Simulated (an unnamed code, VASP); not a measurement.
# GeSe in two plane-wave programs, part 2 of 2

One calculation is typed for both programs; each brings its own data sets. How far apart do they land? Of the first pair: The structure shown is the start of the unnamed-code relaxation below; VASP solves that cell, so the two are compared at the walk's first step.

VASP 6.6.1 and the unnamed code.

So far: The starting structure; the unnamed code: relaxation, PBE with D3(BJ); VASP: single point, PBE with D3(BJ), start cell, pair 1.

**3. VASP: single point, PBE with D3(BJ), start cell, pair 1 (continued)**

Level of this step: PBE with D3(BJ); plane waves and PAW (Ge_d, Se) (VASP).

Numbers of over 12 decimals in the logs are rounded to 6 here.

From OUTCAR (step 3):

```text
ion  position               nearest neighbor table
   1  0.123  0.750  0.886-   6 2.58   8 2.59   8 2.59
   2  0.623  0.750  0.614-   5 2.58   7 2.59   7 2.59
   3  0.377  0.250  0.386-   8 2.58   6 2.59   6 2.59
   4  0.877  0.250  0.114-   7 2.58   5 2.59   5 2.59
   5  0.855  0.750  0.502-   2 2.58   4 2.59   4 2.59
   6  0.355  0.750  0.998-   1 2.58   3 2.59   3 2.59
   7  0.645  0.250  0.002-   4 2.58   2 2.59   2 2.59
   8  0.145  0.250  0.498-   3 2.58   1 2.59   1 2.59

  LATTYP: Found a simple orthorhombic cell.
 ALAT       =     3.8767160000
 B/A-ratio  =     1.1313521548
 C/A-ratio  =     2.8265501007

 Subroutine GETGRP returns: Found  8 space group operations
 (whereof  2 operations were pure point group operations)

The static configuration has the point symmetry S_2 .
 The point group associated with its full space group is D_2h.

 Found     75 irreducible k-points:

   k-points           NKPTS =     75   k-points in BZ     NKDIM =     75   number of bands    NBANDS=     49

   dimension x,y,z NGX =    72 NGY =   28 NGZ =   30
   dimension x,y,z NGXF=   144 NGYF=   56 NGZF=   60

   ENCUT  =  410.0 eV  30.13 Ry    5.49 a.u.  18.09  6.40  7.24*2*pi/ulx,y,z

   NELECT =      80.0000    total number of electrons

 k-points in reciprocal lattice and weights: Automatic mesh
   0.00000000  0.00000000  0.00000000       0.004
   0.25000000  0.00000000  0.00000000       0.008
   0.50000000  0.00000000  0.00000000       0.004
   0.00000000  0.12500000  0.00000000       0.008
   0.25000000  0.12500000  0.00000000       0.016
   0.50000000  0.12500000  0.00000000       0.008
   0.00000000  0.25000000  0.00000000       0.008
   0.25000000  0.25000000  0.00000000       0.016
   0.50000000  0.25000000  0.00000000       0.008
[...]
0.25000000  0.50000000  0.50000000       0.008
   0.50000000  0.50000000  0.50000000       0.004

 average (electrostatic) potential at core
       1 -75.0152       2 -75.0152       3 -75.0152       4 -75.0152       5 -54.0728
       6 -54.0728       7 -54.0728       8 -54.0728

 E-fermi :   4.5789

 k-point     1 :       0.0000    0.0000    0.0000
  band No.  band energies     occupation
    ...
     36       2.3976      2.00000
     37       2.7666      2.00000
     38       3.1337      2.00000
     39       3.4296      2.00000
     40       4.0278      2.00000
     41       4.9199      0.00000
     42       6.8720      0.00000
     43       6.8831      0.00000
     44       6.8971      0.00000
     45       7.2444      0.00000
    ...

 k-point     2 :       0.2500    0.0000    0.0000
  band No.  band energies     occupation
    ...
     36       2.2918      2.00000
     37       2.6167      2.00000
     38       2.6850      2.00000
     39       3.5603      2.00000
     40       3.9776      2.00000
     41       5.6138      0.00000
     42       6.6420      0.00000
     43       6.7173      0.00000
     44       7.0306      0.00000
     45       7.4222      0.00000
    ...

 k-point     3 :       0.5000    0.0000    0.0000
  band No.  band energies     occupation
    ...
     36       2.1899      2.00000
     37       2.4721      2.00000
     38       2.4721      2.00000
     39       3.8001      2.00000
     40       3.8001      2.00000
     41       6.5621      0.00000
     42       6.5621      0.00000
     43       6.6188      0.00000
     44       6.6188      0.00000
     45       7.6717      0.00000
    ...

 Edisp (eV)   -2.87188

  Total       0.47000     0.89127     1.20504     0.00000    -0.00000     0.00000
  in kB       4.04165     7.66428    10.36255     0.00000    -0.00000     0.00000
  external pressure =        7.36 kB  Pullay stress =        0.00 kB

  energy-cutoff  :      410.00
  volume of cell :      186.31
      direct lattice vectors                 reciprocal lattice vectors
    10.957732000  0.000000000  0.000000000     0.091259761  0.000000000  0.000000000
     0.000000000  3.876716000  0.000000000     0.000000000  0.257950286  0.000000000
     0.000000000  0.000000000  4.385931000     0.000000000  0.000000000  0.228001763

 POSITION                                       TOTAL-FORCE (eV/Angst)
 -----------------------------------------------------------------------------------
      1.34956      2.90754      3.88535        -0.039412      0.000000      0.076803
      6.82842      2.90754      2.69354        -0.039412     -0.000000     -0.076803
      4.12931      0.96918      1.69239         0.039412      0.000000      0.076803
      9.60817      0.96918      0.50058         0.039412     -0.000000     -0.076803
      9.36474      2.90754      2.20183         0.019461      0.000000      0.072856
      3.88587      2.90754      4.37707         0.019461      0.000000     -0.072856
      7.07186      0.96918      0.00886        -0.019461      0.000000      0.072856
      1.59299      0.96918      2.18410        -0.019461      0.000000     -0.072856
 -----------------------------------------------------------------------------------
    total drift:                               -0.000480      0.000000      0.000935

  FREE ENERGIE OF THE ION-ELECTRON SYSTEM (eV)
  ---------------------------------------------------
  free  energy   TOTEN  =       -36.7068525085 eV

  energy  without entropy=      -36.7068525085  energy(sigma->0) =      -36.70685251

 total charge
# of ion       s       p       d       tot
------------------------------------------
    1        1.314   0.796  10.022  12.132
    2        1.314   0.796  10.022  12.132
    3        1.314   0.796  10.022  12.132
    4        1.314   0.796  10.022  12.132
    5        1.475   2.311   0.034   3.820
    6        1.475   2.311   0.034   3.820
    7        1.475   2.311   0.034   3.820
    8        1.475   2.311   0.034   3.820
--------------------------------------------------
tot         11.155  12.429  40.224  63.808

[... 3 further parts left out ...]
```

The run ends at a pressure of 0.74 GPa, with forces up to 0.086 eV/Å.

**4. Comparison**

Known differences besides the potentials themselves: the data sets hold 120 valence electrons in the unnamed code (on its PAW soft_1 files) and 80 in VASP; the cutoff is 420 eV in the unnamed code and 410 eV in VASP. Total energies have different zeros and are not compared.

Forces (eV/Å; atoms numbered as in POSCAR):

| atom | unnamed code x, y, z | VASP x, y, z |
| --- | --- | --- |
| Ge1 | -0.026, 0.000, 0.064 | -0.039, 0.000, 0.077 |
| Ge2 | -0.026, 0.000, -0.064 | -0.039, 0.000, -0.077 |
| Ge3 | 0.026, 0.000, 0.064 | 0.039, 0.000, 0.077 |
| Ge4 | 0.026, 0.000, -0.064 | 0.039, 0.000, -0.077 |
| Se5 | 0.011, 0.000, 0.062 | 0.019, 0.000, 0.073 |
| Se6 | 0.011, 0.000, -0.062 | 0.019, 0.000, -0.073 |
| Se7 | -0.011, 0.000, 0.062 | -0.019, 0.000, 0.073 |
| Se8 | -0.011, 0.000, -0.062 | -0.019, 0.000, -0.073 |

The forces differ by 9.4 meV/Å r.m.s., which is 20.2 % of the r.m.s. force of 0.047 eV/Å (both taken over all components).

**5. The unnamed code: relaxation, PBE with D3(BJ)**

This run makes the geometry at which the two programs are then compared. The cell compared in this pair holds 187.79 Å³, against 186.31 Å³ for the pair before.

The structure compared here is the end of the unnamed-code relaxation.

This is the run of step 2 again, met here at its other cell.

**6. VASP: single point, PBE with D3(BJ), cell relaxed in part, pair 2**

The same cell, functional, mesh and smearing now go to VASP, with its own data sets.

The input, INCAR:

```
SYSTEM = GeSe
PREC = Accurate
ENCUT = 500
EDIFF = 1E-06
NELM = 120
ISMEAR = 0
SIGMA = 0.02
LREAL = .FALSE.
ALGO = Normal
GGA = PE
IVDW = 12
NBANDS = 49
LORBIT = 11
LWAVE = .FALSE.
LCHARG = .FALSE.
ISIF = 2
LASPH = .TRUE.
GGA_COMPAT = .FALSE.
EFERMI = MIDGAP
KPAR = 2
```

The input, POSCAR:

```
GeSe
1.0
   10.9824658384      0.0000000000      0.0000000000
    0.0000000000      3.8985406677      0.0000000000
    0.0000000000      0.0000000000      4.3859314560
Ge Se
4 4
Direct
    0.1238777107      0.7500000000      0.8884906344
    0.6238777107      0.7500000000      0.6115093656
    0.3761222893      0.2500000000      0.3884906344
    0.8761222893      0.2500000000      0.1115093656
    0.8549590376      0.7500000000      0.5026333485
    0.3549590376      0.7500000000      0.9973666515
    0.6450409624      0.2500000000      0.0026333485
    0.1450409624      0.2500000000      0.4973666515
```

The input, KPOINTS:

```
Automatic mesh
0
Gamma
4 8 8
0 0 0
```

The projector-augmented-wave data sets are Ge_d and Se (PBE family, release 64).

Started as:

```
mpirun -np 2 vasp_std
```

Output:

```text
[... set-up lines as in an earlier step ...]
 entering main loop
       N       E                     dE             d eps       ncg     rms          rms(c)
DAV:   1     0.901280299361E+03    0.90128E+03   -0.35640E+04  9254   0.337E+03
DAV:   2     0.143172340074E+03   -0.75811E+03   -0.72713E+03  7358   0.943E+02
DAV:   3    -0.204458072157E+02   -0.16362E+03   -0.15585E+03  8425   0.224E+02
DAV:   4    -0.337984282081E+02   -0.13353E+02   -0.13131E+02  8859   0.704E+01
[...]
DAV:  11    -0.338501931396E+02   -0.31340E-04   -0.61900E-05  9466   0.545E-02    0.127E-02
DAV:  12    -0.338501881389E+02    0.50007E-05   -0.12882E-05  7642   0.188E-02    0.321E-03
DAV:  13    -0.338501886182E+02   -0.47929E-06   -0.26159E-06  6375   0.932E-03
   1 F= -.36715401E+02 E0= -.36715401E+02  d E =-.737908-133
```

Hardware: 2 MPI ranks of Intel Xeon Platinum 8488C (Sapphire Rapids), shared host.

OUTCAR, selected parts (step 6):

```text
 Edisp (eV)   -2.86521

  Total       0.02860     0.01207     0.36217     0.00000    -0.00000     0.00000
  in kB       0.24401     0.10300     3.08996     0.00000    -0.00000     0.00000
  external pressure =        1.15 kB  Pullay stress =        0.00 kB

 POSITION                                       TOTAL-FORCE (eV/Angst)
 -----------------------------------------------------------------------------------
      1.36048      2.92391      3.89686        -0.012070     -0.000000      0.012514
      6.85172      2.92391      2.68204        -0.012070     -0.000000     -0.012514
      4.13075      0.97464      1.70389         0.012070      0.000000      0.012514
      9.62198      0.97464      0.48907         0.012070     -0.000000     -0.012514
      9.38956      2.92391      2.20452         0.007903      0.000000      0.010470
      3.89833      2.92391      4.37438         0.007903     -0.000000     -0.010470
      7.08414      0.97464      0.01155        -0.007903     -0.000000      0.010470
      1.59291      0.97464      2.18142        -0.007903      0.000000     -0.010470
 -----------------------------------------------------------------------------------
    total drift:                               -0.000000      0.000000     -0.000000

  FREE ENERGIE OF THE ION-ELECTRON SYSTEM (eV)
  ---------------------------------------------------
  free  energy   TOTEN  =       -36.7154007482 eV

  energy  without entropy=      -36.7154007482  energy(sigma->0) =      -36.71540075

[... 1 part as in an earlier step ...]

[... 2 further parts left out ...]
[key lines of the parts left out:]
E-fermi :   4.5043
```

The run ends at a pressure of 0.11 GPa, with forces up to 0.017 eV/Å.

**7. Comparison**

What differs besides the data sets and the points named for the pairs above, as far as they apply: the data sets hold 120 valence electrons in the unnamed code (on its PAW soft_1 files) and 80 in VASP; the cutoff is 420 eV in the unnamed code and 500 eV in VASP; the unnamed code's pressure holds a Pulay correction, VASP's none. Total energies have different zeros and are not compared.

The two programs side by side:

| quantity | unnamed code | VASP | difference |
| --- | --- | --- | --- |
| pressure (GPa) | 0.10 | 0.11 | -0.01 |
| gap on the k mesh (eV) | 0.697 | 0.690 | +0.007 |

The largest component of a force difference here is 12 meV/Å. A gap on the mesh is an upper bound, since the band edges may lie between its points.

**8. What came out**

```yaml
r_m_s_force_difference_single_point_pbe_with_d3_bj_start_cell_pair_1: 9.4 meV/Å
difference_in_gap_on_the_k_mesh_single_point_pbe_with_d3_bj_cell_relaxed_in_part_pair_2: 0.0066 eV
r_m_s_force_difference_single_point_pbe_with_d3_bj_cell_relaxed_in_part_pair_2: 9.1 meV/Å
```

**Reading.** The r.m.s. force difference is 9.4 meV/Å (single point, PBE with D3(BJ), start cell, pair 1), within the 12 meV/Å picked in this series as the mark of a large difference. The data sets hold unlike numbers of valence electrons (120 in the unnamed code and 80 in VASP), so part of the differences may come from the potentials. Such differences can come from data sets, numerical settings and the points named under the comparisons, not from the functional's error against experiment.

[Lines on the potential files, build, host, timing and source positions are cut from VASP's logs without a mark.]

[Logs are printed without paths, hosts, clocks, repeated set-up lines and the standing remarks that a program may print on its own settings, such as how far it seeks lower states.]

[Hosts, paths, dates, database ids (printed as entryN), source tags and the programs' standing remarks are cut or masked in the printed files.]

[VASP runs that did not converge can be left out without a line of their own.]
